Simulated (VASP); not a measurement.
# CdAu (P-6m2) in VASP: further runs

Runs on CdAu. Level: PBEsol. Tasks: single point.

All numbers are computed with VASP 6.6.1; they aren't measurements. Logs are shortened: lines on timing, memory, paths and dates and some standing lists are left out, and cuts for length are marked.

## Step 1: The cell of the first run

It takes space group P-6m2 (No. 187, hexagonal). The conventional cell has a = 3.029 Å, b = 3.029 Å, c = 4.233 Å, α = 90.00°, β = 90.00°, γ = 120.00°. Cd (site symmetry -6m2) has 6 Au at 2.75 Å and 6 Cd at 3.03 Å within 3.6 Å. Au (site symmetry -6m2) has 6 Cd at 2.75 Å and 6 Au at 3.03 Å within 3.6 Å.

## Step 2: Single point, PBEsol

The input, INCAR:

```
SYSTEM = CdAu
  PREC = Accurate
  ENCUT = 520
  EDIFF = 1E-7
  ISMEAR = 0
  SIGMA = 0.15
  LREAL = .FALSE.
  LASPH = .TRUE.
  NELM = 100
  ALGO = Fast
  ISIF = 2
  LWAVE = .FALSE.
  LCHARG = .FALSE.
  GGA = PS
  NBANDS = 18
```

The input, KPOINTS:

```
regular mesh
0
G
  18 18 10
  0 0 0
```

The input, POSCAR:

```
CdAu
1.0
    3.0288123484      0.0000000000      0.0000000000
   -1.5144061742      2.6230284370      0.0000000000
    0.0000000000      0.0000000000      4.2334000000
Cd Au
1 1
Direct
    0.0000000000      0.0000000000      0.0000000000
    0.3333333333      0.6666666667      0.5000000000
```

Potentials or basis: VASP PAW PBE potentials, release 64 (Cd, Au).

Started as:

```sh
cat potpaw_PBE.64/Cd/POTCAR potpaw_PBE.64/Au/POTCAR > POTCAR
mpirun -np 1 vasp_std > vasp.out
```

OUTCAR:

```text
SYSTEM = CdAu
   PREC = Accurate
   ENCUT = 520
   EDIFF = 1E-7
   ISMEAR = 0
   LREAL = .FALSE.
   LASPH = .TRUE.
   NELM = 100
   ISIF = 2
   GGA = PS

 ion  position               nearest neighbor table
   1  0.000  0.000  0.000-   2 2.75   2 2.75   2 2.75   2 2.75   2 2.75   2 2.75
   2  0.333  0.667  0.500-   1 2.75   1 2.75   1 2.75   1 2.75   1 2.75   1 2.75

  LATTYP: Found a hexagonal cell.
 ALAT       =     3.0288123484
 C/A-ratio  =     1.3977095683

  Lattice vectors:

 A1 = (   3.0288123484,   0.0000000000,   0.0000000000)
 A2 = (  -1.5144061742,   2.6230284370,   0.0000000000)
 A3 = (   0.0000000000,   0.0000000000,   4.2334000000)

Analysis of symmetry for initial positions (statically):
=====================================================================
 Subroutine PRICEL returns:
 Original cell was already a primitive cell.

 Routine SETGRP: Setting up the symmetry group for a
 hexagonal supercell.

 Subroutine GETGRP returns: Found 12 space group operations
 (whereof 12 operations were pure point group operations)
 out of a pool of 24 trial point group operations.

The static configuration has the point symmetry D_3h.

Analysis of symmetry for dynamics (positions and initial velocities):
=====================================================================
 Subroutine PRICEL returns:
 Original cell was already a primitive cell.

 Routine SETGRP: Setting up the symmetry group for a
 hexagonal supercell.

 Subroutine GETGRP returns: Found 12 space group operations
 (whereof 12 operations were pure point group operations)
 out of a pool of 24 trial point group operations.

The dynamic configuration has the point symmetry D_3h.

 Subroutine INISYM returns: Found 12 space group operations
 (whereof 12 operations are pure point group operations),
 and found     1 'primitive' translations

----------------------------------------------------------------------------------------

                                     Primitive cell

  volume of cell :      33.6329

  direct lattice vectors                    reciprocal lattice vectors
     3.028812348  0.000000000  0.000000000     0.330162415  0.190619359  0.000000000
    -1.514406174  2.623028437  0.000000000     0.000000000  0.381238719  0.000000000
     0.000000000  0.000000000  4.233400000     0.000000000  0.000000000  0.236216752

  length of vectors
     3.028812348  3.028812348  4.233400000     0.381238719  0.381238719  0.236216752

[... 79 lines left out ...]
   NELM   =    100;   NELMIN=  2; NELMDL= -5     # of ELM steps
   EDIFF  = 0.1E-06   stopping-criterion for ELM
   LREAL  =      F    real-space projection
   EDIFFG = 0.1E-05   stopping-criterion for IOM
   NSW    =      0    number of steps for IOM
   IBRION =     -1    ionic relax: 0-MD 1-quasi-New 2-CG
   NFREE  =      0    steps in history (QN), initial steepest desc. (CG)
   ISIF   =      2    stress and relaxation
   ISYM   =      2    0-nonsym 1-usesym 2-fastsym
   POTIM  = 0.5000    time-step for ionic-motion
   TEBEG  =    0.0;   TEEND  =   0.0 temperature during run
   PSTRESS=    0.0 pullay stress
   NELECT =      23.0000    total number of electrons
   NUPDOWN=      -1.0000    fix difference up-down
   EMIN   =  10.00;   EMAX   =-10.00  energy-range for DOS
   EFERMI =   0.00;   METHOD = LEGACY
   ISMEAR =     0;   SIGMA  =   0.15  broadening in eV -4-tet -1-fermi 0-gaus
   EFERMI_NEDOS =   21; number of points for ismear=-14 and -15
   IALGO  =     68    algorithm
   IMIX   =      4    mixing-type and parameters
     AMIX     =   0.40;   BMIX     =  1.00
     AMIX_MAG =   1.60;   BMIX_MAG =  1.00
  volume/ion in A,a.u.               =      16.82       113.48
  Fermi-wavevector in a.u.,A,eV,Ry     =   1.442323  2.725595 28.304143  2.080296
  Thomas-Fermi vector in A             =   2.560856
   LORBIT       =      0    0 simple, 1 ext, 2 COOP (PROOUT), +10 PAW based schemes
   GGA     = PS    functional components
   LHFCALC =     F    Hartree Fock is set to
   AEXX    =    0.0000 exact exchange contribution
   IVDW    =     0    specifies the selected vdW correction
   LEPSILON=     F    determine dielectric tensor
   LRPA    =     F    only Hartree local field effects (RPA)
 non-spin polarized calculation
 RMM-DIIS sequential band-by-band and
 Gauss-broadening in eV      SIGMA  =   0.15
  energy-cutoff  :      520.00
  volume of cell :       33.63
 maximum number of plane-waves:       940
 NGX is ok and might be reduce to    24
   NGX = 11   NGY = 11   NGZ = 15

 number of electron      23.0000005 magnetization

 Free energy of the ion-electron system (eV)
  ---------------------------------------------------
  ext. energy  EPLUGINS =         0.00000000
  ---------------------------------------------------
  free energy    TOTEN  =        -5.16825240 eV

  energy without entropy =       -5.16296385  energy(sigma->0) =       -5.16560812

 E-fermi :   7.1231     XC(G=0): -12.7709

 val. band max:        7.1146636192   @ k =   0.2778   0.2222   0.4000
 cond. band min:       7.1335111978   @ k =   0.1667   0.0000   0.1000
 fundamental gap:      0.0188475786
 Fermi energy:         7.1230565152

 k-point     1 :       0.0000    0.0000    0.0000
  band No.  band energies     occupation
      1      -3.3851      2.00000
      2      -2.8188      2.00000
      3      -2.1102      2.00000
      4      -2.1102      2.00000
      5      -1.6891      2.00000
      6      -1.6891      2.00000
[... 481 lines left out ...]
      5      -1.3633      2.00000
      6       0.8609      2.00000
[... 10 lines left out ...]
     17      18.0843      0.00000
     18      21.0003      0.00000

 [... further k-points ...]

------------------------ aborting loop because EDIFF is reached ----------------------------------------

  FORCE on cell =-STRESS in cart. coord.  units (eV):
  Direction    XX          YY          ZZ          XY          YZ          ZX
  --------------------------------------------------------------------------------------
  -------------------------------------------------------------------------------------
  Total        2.6377015      2.6377015      4.7388583      0.0000000     -0.0000000      0.0000000
  in kB      125.6526203    125.6526203    225.7457769      0.0000000     -0.0000000      0.0000000
  external PRESSURE =     159.0170058 kB  Pullay stress =       0.0000000 kB

 VOLUME and BASIS-vectors are now :
 -----------------------------------------------------------------------------
  energy-cutoff  :      520.00
  volume of cell :       33.63
      direct lattice vectors                 reciprocal lattice vectors
     3.028812348  0.000000000  0.000000000     0.330162415  0.190619359  0.000000000
    -1.514406174  2.623028437  0.000000000     0.000000000  0.381238719  0.000000000
     0.000000000  0.000000000  4.233400000     0.000000000  0.000000000  0.236216752

 POSITION                                       TOTAL-FORCE (eV/Angst)
 -----------------------------------------------------------------------------------
      0.00000      0.00000      0.00000        -0.000000      0.000000      0.000000
     -0.00000      1.74869      2.11670         0.000000      0.000000      0.000000
 -----------------------------------------------------------------------------------
    total drift:                               -0.000000      0.000000     -0.000000

  FREE ENERGIE OF THE ION-ELECTRON SYSTEM (eV)
  ---------------------------------------------------
  free  energy   TOTEN  =        -5.1682524031 eV

  energy  without entropy=       -5.1629638452  energy(sigma->0) =       -5.16560812
```

stdout:

```text
POSCAR found type information on POSCAR CdAu
 POSCAR found :  2 types and       2 ions
 scaLAPACK will be used
 -----------------------------------------------------------------------------
|                                                                             |
|                                                                             |
|     You enforced a specific xc type in the INCAR file but a different       |
|     I HOPE YOU KNOW WHAT YOU ARE DOING!                                     |
|                                                                             |
 -----------------------------------------------------------------------------

 LDA part: xc-table for (Slater+PW92), standard interpolation
 POSCAR, INCAR and KPOINTS ok, starting setup
 FFT: planning ... GRIDC
 FFT: planning ... GRID_SOFT
 FFT: planning ... GRID
 WAVECAR not read
 entering main loop
```

Wall time 91 s (1 thread of Intel Xeon 8259CL, shared host); peak memory 0.26 GiB.

Results:

```
Free energy            : -5.1683 eV
Pressure               : 15.9 GPa
Band gap on the k mesh : zero (an odd number of electrons rules out a gap without spin polarisation)
```

Caveat: the stress differs along the axes, from 13 to 23 GPa; the PAW data sets were made with another functional, which shifts forces and pressure a little; spin-orbit coupling is left out, which moves the levels of the heavy elements.

## Step 3: Single point, PBEsol

This run uses another cell than the first one, of 17.08 Å³/atom.

INCAR: that of step 2 with these lines changed.

```diff
@@ -8,3 +8,3 @@
   LASPH = .TRUE.
-  NELM = 100
+  NELM = 80
   ALGO = Fast
```

KPOINTS is that of step 2.

The input, POSCAR:

```
CdAu
1.0
    2.9279000000      0.0000000000      0.0000000000
   -1.4639500000      2.5356357797      0.0000000000
    0.0000000000      0.0000000000      4.6015363125
Cd Au
1 1
Direct
    0.0000000000      0.0000000000      0.0000000000
    0.3333333333      0.6666666667      0.5000000000
```

Potentials or basis: VASP PAW PBE potentials, release 64 (Cd, Au).

Started as:

```sh
cat potpaw_PBE.64/Cd/POTCAR potpaw_PBE.64/Au/POTCAR > POTCAR
mpirun -np 1 vasp_std > vasp.out
```

Wall time 1.8 min (1 thread of Intel Xeon 8259CL, shared host); peak memory 0.27 GiB.

The run converged. Its results:

| Item | Value |
| --- | --- |
| Free energy | -5.2851 eV |
| Pressure | 9.4 GPa |
| Band gap on the k mesh | zero (an odd number of electrons rules out a gap without spin polarisation) |

Stress tensor (GPa, compression positive):
```
9.55 0.00 0.00
0.00 9.55 0.00
0.00 0.00 9.03
```

Levels at points of the mesh, in eV from the Fermi level:
| k point | band 10 | band 11 | band 12 | band 13 | band 14 | band 15 |
| --- | --- | --- | --- | --- | --- | --- |
| (0.00, 0.00, 0.00) | -3.50 | -3.50 | -1.99 | 1.69 | 13.80 | 15.62 |
| (0.50, 0.00, 0.00) | -2.42 | -2.27 | -0.08 | 4.93 | 5.42 | 6.76 |
| (0.00, 0.00, 0.50) | -4.69 | -3.53 | -3.53 | 9.53 | 10.80 | 13.90 |
| (0.50, 0.00, 0.50) | -2.41 | -1.74 | -0.69 | 2.17 | 2.25 | 11.29 |

Caveat: the cell stands under pressure; the PAW data sets were made with another functional, which shifts forces and pressure a little; spin-orbit coupling is left out, which moves the levels of the heavy elements.

## Step 4: Single point, PBEsol

This run uses another cell than the first one, of 17.20 Å³/atom.

The input, INCAR:

```
SYSTEM = CdAu
PREC     = Accurate       ! precision mode
ENCUT    = 520            ! plane-wave cutoff, eV
EDIFF    = 1E-6           ! SCF threshold, eV
ISMEAR   = 0              ! smearing method
SIGMA    = 0.15           ! smearing width, eV
LREAL    = .FALSE.        ! projectors in reciprocal space
LASPH    = .TRUE.         ! aspherical terms in the spheres
NELM     = 100            ! most SCF steps
ALGO     = Fast           ! electronic algorithm
ISIF     = 2              ! what is computed and relaxed
LWAVE    = .FALSE.        ! write WAVECAR
LCHARG   = .FALSE.        ! write CHGCAR
GGA      = PS             ! functional
NBANDS   = 18             ! bands
```

The input, KPOINTS:

```
Automatic mesh
0
G
  18 18 10
  0 0 0
```

The input, POSCAR:

```
CdAu
1.0
    2.9783000000      0.0000000000      0.0000000000
   -1.4891500000      2.5792834601      0.0000000000
    0.0000000000      0.0000000000      4.4788000000
Cd Au
1 1
Direct
    0.0000000000      0.0000000000      0.0000000000
    0.3333333333      0.6666666667      0.5000000000
```

Started as:

```sh
cat potpaw_PBE.64/Cd/POTCAR potpaw_PBE.64/Au/POTCAR > POTCAR
mpirun -np 1 vasp_std > vasp.out
```

Run time: 91 s. Hardware: 1 thread of Intel Xeon 8259CL, shared host; peak memory 0.27 GiB.

It converged, with:

| Property | Result |
| --- | --- |
| Free energy | -5.2898 eV |
| Pressure | 9.2 GPa |
| Band gap on the k mesh | zero (an odd number of electrons rules out a gap without spin polarisation) |

Stress tensor (GPa, compression positive):
```
 8.17  0.00  0.00
 0.00  8.17  0.00
 0.00  0.00 11.21
```

Levels at points of the mesh, in eV from the Fermi level:
```tsv
k point	band 8	band 9	band 10	band 11	band 12	band 13	band 14	band 15	band 16	band 17
(0.00, 0.00, 0.00)	-4.72	-4.72	-3.54	-3.54	-1.55	2.35	13.52	14.90	14.90	16.29
(0.50, 0.00, 0.00)	-5.17	-3.65	-2.53	-2.39	-0.23	5.31	5.68	7.12	7.74	9.88
(0.00, 0.00, 0.50)	-5.23	-4.57	-4.57	-3.58	-3.58	10.51	11.86	13.63	14.28	15.30
(0.50, 0.00, 0.50)	-4.16	-3.84	-2.52	-1.70	-0.69	1.96	2.37	11.08	11.48	12.77
```

Caveat: the cell stands under pressure; the PAW data sets were made with another functional, which shifts forces and pressure a little; spin-orbit coupling is left out, which moves the levels of the heavy elements.

## Step 5: Single point, PBEsol

This run uses another cell than the first one, of 17.30 Å³/atom.

The input, INCAR:

```
SYSTEM = CdAu
  PREC = Accurate
  ENCUT = 520
  EDIFF = 1E-6
  ISMEAR = 0
  SIGMA = 0.15
  LREAL = .FALSE.
  LASPH = .TRUE.
  NELM = 80
  ALGO = Fast
  ISIF = 2
  LWAVE = .FALSE.
  LCHARG = .TRUE.
  GGA = PS
  LELF = .TRUE.
  LVHAR = .TRUE.
  NBANDS = 18
```

KPOINTS is that of step 4.

The input, POSCAR:

```
CdAu
1.0
    3.0288123484      0.0000000000      0.0000000000
   -1.5144061742      2.6230284370      0.0000000000
    0.0000000000      0.0000000000      4.3561000000
Cd Au
1 1
Direct
    0.0000000000      0.0000000000      0.0000000000
    0.3333333333      0.6666666667      0.5000000000
```

Started as:

```sh
cat potpaw_PBE.64/Cd/POTCAR potpaw_PBE.64/Au/POTCAR > POTCAR
mpirun -np 1 vasp_std > vasp.out
```

Run time: 82 s. Hardware: 1 thread of Intel Xeon 8259CL, shared host; peak memory 0.26 GiB.

The run converged. Its results:

```
Free energy            : -5.2763 eV
Pressure               : 9.6 GPa
Band gap on the k mesh : zero (an odd number of electrons rules out a gap without spin polarisation)
```

Stress tensor (GPa, compression positive):
```
 7.85  0.00  0.00
 0.00  7.85  0.00
 0.00  0.00 13.12
```

Levels at points of the mesh, in eV from the Fermi level:
```tsv
k point	band 9	band 10	band 11	band 12	band 13	band 14	band 15	band 16
(0.00, 0.00, 0.00)	-4.70	-3.61	-3.61	-1.12	3.00	13.20	14.17	14.17
(0.50, 0.00, 0.00)	-3.65	-2.67	-2.55	-0.45	5.72	5.94	7.23	7.51
(0.00, 0.00, 0.50)	-4.50	-4.50	-3.66	-3.66	11.44	12.92	13.35	14.04
(0.50, 0.00, 0.50)	-3.83	-2.66	-1.70	-0.72	1.74	2.47	10.86	11.16
```

Caveat: the stress differs along the axes, from 8 to 13 GPa; the PAW data sets were made with another functional, which shifts forces and pressure a little; spin-orbit coupling is left out, which moves the levels of the heavy elements.

(Part 1 of 2 ends here.)

The gap in the log of VASP goes by the Fermi energy; the results here count the filled bands.